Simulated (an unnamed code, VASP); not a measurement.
# BaZrO3 in two plane-wave programs, part 2 of 3

Aim: how closely do two programs agree when they are given the same cell, functional and k mesh? The cell is taken from a series of runs on this material, whose earlier steps may have relaxed, scaled, displaced or heated it; both programs get it as it stands.

VASP 6.6.1 and the unnamed code.

So far: The starting structure; VASP: zone-centre phonons, LDA.

## 2. VASP: zone-centre phonons, LDA (continued)

Level of this step: LDA; plane waves and PAW (O, Zr_sv, Ba_sv) (VASP).

From OUTCAR (step 2):

```text
ion  position               nearest neighbor table
   1  0.000  0.500  0.500-   4 2.06   4 2.06   5 2.91   5 2.91   5 2.91   5 2.91
   2  0.500  0.000  0.500-   4 2.06   4 2.06   5 2.91   5 2.91   5 2.91   5 2.91
   3  0.500  0.500  0.000-   4 2.06   4 2.06   5 2.91   5 2.91   5 2.91   5 2.91
   4  0.500  0.500  0.500-   1 2.06   2 2.06   3 2.06   3 2.06   2 2.06   1 2.06   5 3.57   5 3.57
                             5 3.57   5 3.57   5 3.57   5 3.57   5 3.57   5 3.57
   5  0.000  0.000  0.000-   1 2.91   2 2.91   3 2.91   1 2.91   2 2.91   1 2.91   3 2.91   1 2.91
                             2 2.91   3 2.91   2 2.91   3 2.91   4 3.57   4 3.57   4 3.57   4 3.57

  LATTYP: Found a simple cubic cell.
 ALAT       =     4.1196822499

 Subroutine GETGRP returns: Found 48 space group operations
 (whereof 48 operations were pure point group operations)

The static configuration has the point symmetry O_h .

 Found     35 irreducible k-points:

   k-points           NKPTS =     35   k-points in BZ     NKDIM =     35   number of bands    NBANDS=     26

   dimension x,y,z NGX =    36 NGY =   36 NGZ =   36
   dimension x,y,z NGXF=    72 NGYF=   72 NGZF=   72

   ENCUT  =  600.0 eV  44.10 Ry    6.64 a.u.   8.23  8.23  8.23*2*pi/ulx,y,z

   NELECT =      40.0000    total number of electrons

 k-points in reciprocal lattice and weights: Automatic mesh
   0.00000000  0.00000000  0.00000000       0.002
   0.12500000  0.00000000  0.00000000       0.012
   0.25000000  0.00000000  0.00000000       0.012
   0.37500000  0.00000000  0.00000000       0.012
   0.50000000  0.00000000  0.00000000       0.006
   0.12500000  0.12500000  0.00000000       0.023
   0.25000000  0.12500000  0.00000000       0.047
   0.37500000  0.12500000  0.00000000       0.047
   0.50000000  0.12500000  0.00000000       0.023
[...]
0.50000000  0.50000000  0.37500000       0.012
   0.50000000  0.50000000  0.50000000       0.002

 average (electrostatic) potential at core
       1 -70.1288       2 -70.1288       3 -70.1288       4 -77.2483       5 -32.3437

  Total        2.1830464      2.1830464      2.1830464     -0.0000000     -0.0000000      0.0000000
[...]
2    -0.00000     6.11777     0.00000
    3    -0.00000    -0.00000     6.11777
 ion    5
    1     2.74481    -0.00000     0.00000
    2     0.00000     2.74481     0.00000
    3    -0.00000     0.00000     2.74481

 Eigenvectors and eigenvalues of the dynamical matrix
 ----------------------------------------------------

   1 f  =   16.797171 THz   105.539737 2PiTHz  560.293307 cm-1    69.467485 meV
             X         Y         Z           dx          dy          dz
      0.000000  2.059841  2.059841    -0.000000    0.000000    0.209289
      2.059841  0.000000  2.059841    -0.000000    0.000000    0.209289
      2.059841  2.059841  0.000000    -0.000000    0.000000   -0.934938
      2.059841  2.059841  2.059841    -0.000000    0.000000    0.194873
      0.000000  0.000000  0.000000     0.000000   -0.000000    0.017667

   2 f  =   16.797171 THz   105.539737 2PiTHz  560.293307 cm-1    69.467485 meV
             X         Y         Z           dx          dy          dz
      0.000000  2.059841  2.059841    -0.586381    0.163009   -0.000000
      2.059841  0.000000  2.059841     0.131263   -0.728194    0.000000
      2.059841  2.059841  0.000000     0.131263    0.163009   -0.000000
      2.059841  2.059841  2.059841     0.122222    0.151780    0.000000
      0.000000  0.000000  0.000000     0.011080    0.013760    0.000000

   3 f  =   16.797171 THz   105.539737 2PiTHz  560.293307 cm-1    69.467485 meV
             X         Y         Z           dx          dy          dz
      0.000000  2.059841  2.059841    -0.728194   -0.131263   -0.000000
      2.059841  0.000000  2.059841     0.163009    0.586381   -0.000000
      2.059841  2.059841  0.000000     0.163009   -0.131263   -0.000000
      2.059841  2.059841  2.059841     0.151780   -0.122222    0.000000
      0.000000  0.000000  0.000000     0.013760   -0.011080    0.000000

   4 f  =    5.844704 THz    36.723360 2PiTHz  194.958347 cm-1    24.171743 meV
             X         Y         Z           dx          dy          dz
      0.000000  2.059841  2.059841    -0.024046   -0.381188   -0.000084
      2.059841  0.000000  2.059841    -0.215814   -0.042472   -0.000084
      2.059841  2.059841  0.000000    -0.215814   -0.381188   -0.000009
      2.059841  2.059841  2.059841     0.360665    0.637034    0.000141
      0.000000  0.000000  0.000000    -0.137569   -0.242986   -0.000054

   5 f  =    5.844704 THz    36.723360 2PiTHz  194.958347 cm-1    24.171743 meV
             X         Y         Z           dx          dy          dz
      0.000000  2.059841  2.059841     0.004802   -0.024305   -0.435237
      2.059841  0.000000  2.059841     0.043099   -0.002708   -0.435237
      2.059841  2.059841  0.000000     0.043099   -0.024305   -0.048495
      2.059841  2.059841  2.059841    -0.072026    0.040618    0.727361
      0.000000  0.000000  0.000000     0.027473   -0.015493   -0.277439

   6 f  =    5.844704 THz    36.723360 2PiTHz  194.958347 cm-1    24.171743 meV
             X         Y         Z           dx          dy          dz
      0.000000  2.059841  2.059841     0.042200   -0.214441    0.049480
      2.059841  0.000000  2.059841     0.378743   -0.023893    0.049480
      2.059841  2.059841  0.000000     0.378743   -0.214441    0.005513
      2.059841  2.059841  2.059841    -0.632949    0.358370   -0.082690
      0.000000  0.000000  0.000000     0.241427   -0.136694    0.031541

   7 f  =    5.102678 THz    32.061072 2PiTHz  170.207021 cm-1    21.102972 meV
             X         Y         Z           dx          dy          dz
      0.000000  2.059841  2.059841     0.000000    0.637673    0.011273
      2.059841  0.000000  2.059841    -0.305361    0.000000   -0.011273
      2.059841  2.059841  0.000000     0.305361   -0.637673    0.000000
      2.059841  2.059841  2.059841     0.000000   -0.000000    0.000000
      0.000000  0.000000  0.000000    -0.000000    0.000000    0.000000

   8 f  =    5.102678 THz    32.061072 2PiTHz  170.207021 cm-1    21.102972 meV
             X         Y         Z           dx          dy          dz
      0.000000  2.059841  2.059841    -0.000000    0.066276   -0.694907
      2.059841  0.000000  2.059841     0.112747    0.000000    0.694907
      2.059841  2.059841  0.000000    -0.112747   -0.066276   -0.000000
      2.059841  2.059841  2.059841     0.000000    0.000000    0.000000
      0.000000  0.000000  0.000000     0.000000   -0.000000    0.000000

   9 f  =    5.102678 THz    32.061072 2PiTHz  170.207021 cm-1    21.102972 meV
             X         Y         Z           dx          dy          dz
      0.000000  2.059841  2.059841     0.000000    0.298295    0.130297
      2.059841  0.000000  2.059841     0.627728   -0.000000   -0.130297
      2.059841  2.059841  0.000000    -0.627728   -0.298295    0.000000
      2.059841  2.059841  2.059841     0.000000    0.000000    0.000000
      0.000000  0.000000  0.000000    -0.000000   -0.000000   -0.000000

  10 f  =    3.500773 THz    21.996008 2PiTHz  116.773230 cm-1    14.478029 meV
             X         Y         Z           dx          dy          dz
      0.000000  2.059841  2.059841    -0.135086   -0.381862    0.045467
      2.059841  0.000000  2.059841    -0.239950   -0.214979    0.045467
      2.059841  2.059841  0.000000    -0.239950   -0.381862    0.025597
      2.059841  2.059841  2.059841    -0.164091   -0.261138    0.031093
      0.000000  0.000000  0.000000     0.346267    0.551058   -0.065612

  11 f  =    3.500773 THz    21.996008 2PiTHz  116.773230 cm-1    14.478029 meV
             X         Y         Z           dx          dy          dz
      0.000000  2.059841  2.059841    -0.216071    0.241161   -0.000062
      2.059841  0.000000  2.059841    -0.383801    0.135768   -0.000062
      2.059841  2.059841  0.000000    -0.383801    0.241161   -0.000035
      2.059841  2.059841  2.059841    -0.262464    0.164919   -0.000042
      0.000000  0.000000  0.000000     0.553856   -0.348015    0.000089

  12 f  =    3.500773 THz    21.996008 2PiTHz  116.773230 cm-1    14.478029 meV
             X         Y         Z           dx          dy          dz
      0.000000  2.059841  2.059841    -0.013589   -0.038530   -0.450993
      2.059841  0.000000  2.059841    -0.024138   -0.021692   -0.450993
      2.059841  2.059841  0.000000    -0.024138   -0.038530   -0.253898
      2.059841  2.059841  2.059841    -0.016507   -0.026349   -0.308413
      0.000000  0.000000  0.000000     0.034833    0.055602    0.650820

  13 f/i=    0.014370 THz     0.090286 2PiTHz    0.479316 cm-1     0.059428 meV
             X         Y         Z           dx          dy          dz
      0.000000  2.059841  2.059841    -0.026023   -0.217273   -0.104721
      2.059841  0.000000  2.059841    -0.026126   -0.216409   -0.104721
      2.059841  2.059841  0.000000    -0.026126   -0.217273   -0.104305
      2.059841  2.059841  2.059841    -0.061869   -0.514513   -0.247984
      0.000000  0.000000  0.000000    -0.075680   -0.629369   -0.303342

  14 f/i=    0.014370 THz     0.090286 2PiTHz    0.479316 cm-1     0.059428 meV
             X         Y         Z           dx          dy          dz
      0.000000  2.059841  2.059841     0.001757   -0.105503    0.218455
      2.059841  0.000000  2.059841     0.001764   -0.105083    0.218455
      2.059841  2.059841  0.000000     0.001764   -0.105503    0.217587
      2.059841  2.059841  2.059841     0.004178   -0.249836    0.517313
      0.000000  0.000000  0.000000     0.005111   -0.305607    0.632793

  15 f/i=    0.014370 THz     0.090286 2PiTHz    0.479316 cm-1     0.059428 meV
             X         Y         Z           dx          dy          dz
      0.000000  2.059841  2.059841    -0.240228    0.022764    0.012942
      2.059841  0.000000  2.059841    -0.241186    0.022674    0.012942
      2.059841  2.059841  0.000000    -0.241186    0.022764    0.012891
      2.059841  2.059841  2.059841    -0.571142    0.053907    0.030647
      0.000000  0.000000  0.000000    -0.698638    0.065941    0.037489

 MACROSCOPIC STATIC DIELECTRIC TENSOR IONIC CONTRIBUTION
 ------------------------------------------------------
          44.219807    -0.000000    -0.000000
          -0.000000    44.219807     0.000000
          -0.000000     0.000000    44.219807
 ------------------------------------------------------

 ELASTIC MODULI CONTR FROM IONIC RELAXATION (kBar)
 Direction    XX          YY          ZZ          XY          YZ          ZX
 --------------------------------------------------------------------------------
 XX           0.0000      0.0000      0.0000      0.0000      0.0000      0.0000
 YY           0.0000      0.0000      0.0000      0.0000      0.0000      0.0000
 ZZ           0.0000      0.0000      0.0000      0.0000      0.0000      0.0000
 XY           0.0000      0.0000      0.0000      0.0000      0.0000      0.0000
 YZ           0.0000      0.0000      0.0000      0.0000      0.0000      0.0000
 ZX           0.0000      0.0000      0.0000      0.0000      0.0000      0.0000
 --------------------------------------------------------------------------------

 PIEZOELECTRIC TENSOR IONIC CONTR  for field in x, y, z        (C/m^2)
          XX          YY          ZZ          XY          YZ          ZX
  --------------------------------------------------------------------------------
  x     0.00000     0.00000     0.00000     0.00000     0.00000     0.00000
  y     0.00000     0.00000     0.00000     0.00000     0.00000     0.00000
  z     0.00000     0.00000     0.00000     0.00000     0.00000     0.00000
```

Harder data sets than Ba_sv exist (the GW ones), and pressures, volumes and forces can shift noticeably with them.

[end of part 2 of 3]

[Lines on the potential files, build, host, timing and source positions are cut from VASP's logs without a mark.]

[Logs are printed without paths, hosts, clocks, repeated set-up lines and the standing remarks that a program may print on its own settings, such as how far it seeks lower states.]

[Hosts, paths, dates, database ids (printed as entryN), source tags and the programs' standing remarks are cut or masked in the printed files.]

[VASP runs that did not converge can be left out without a line of their own.]
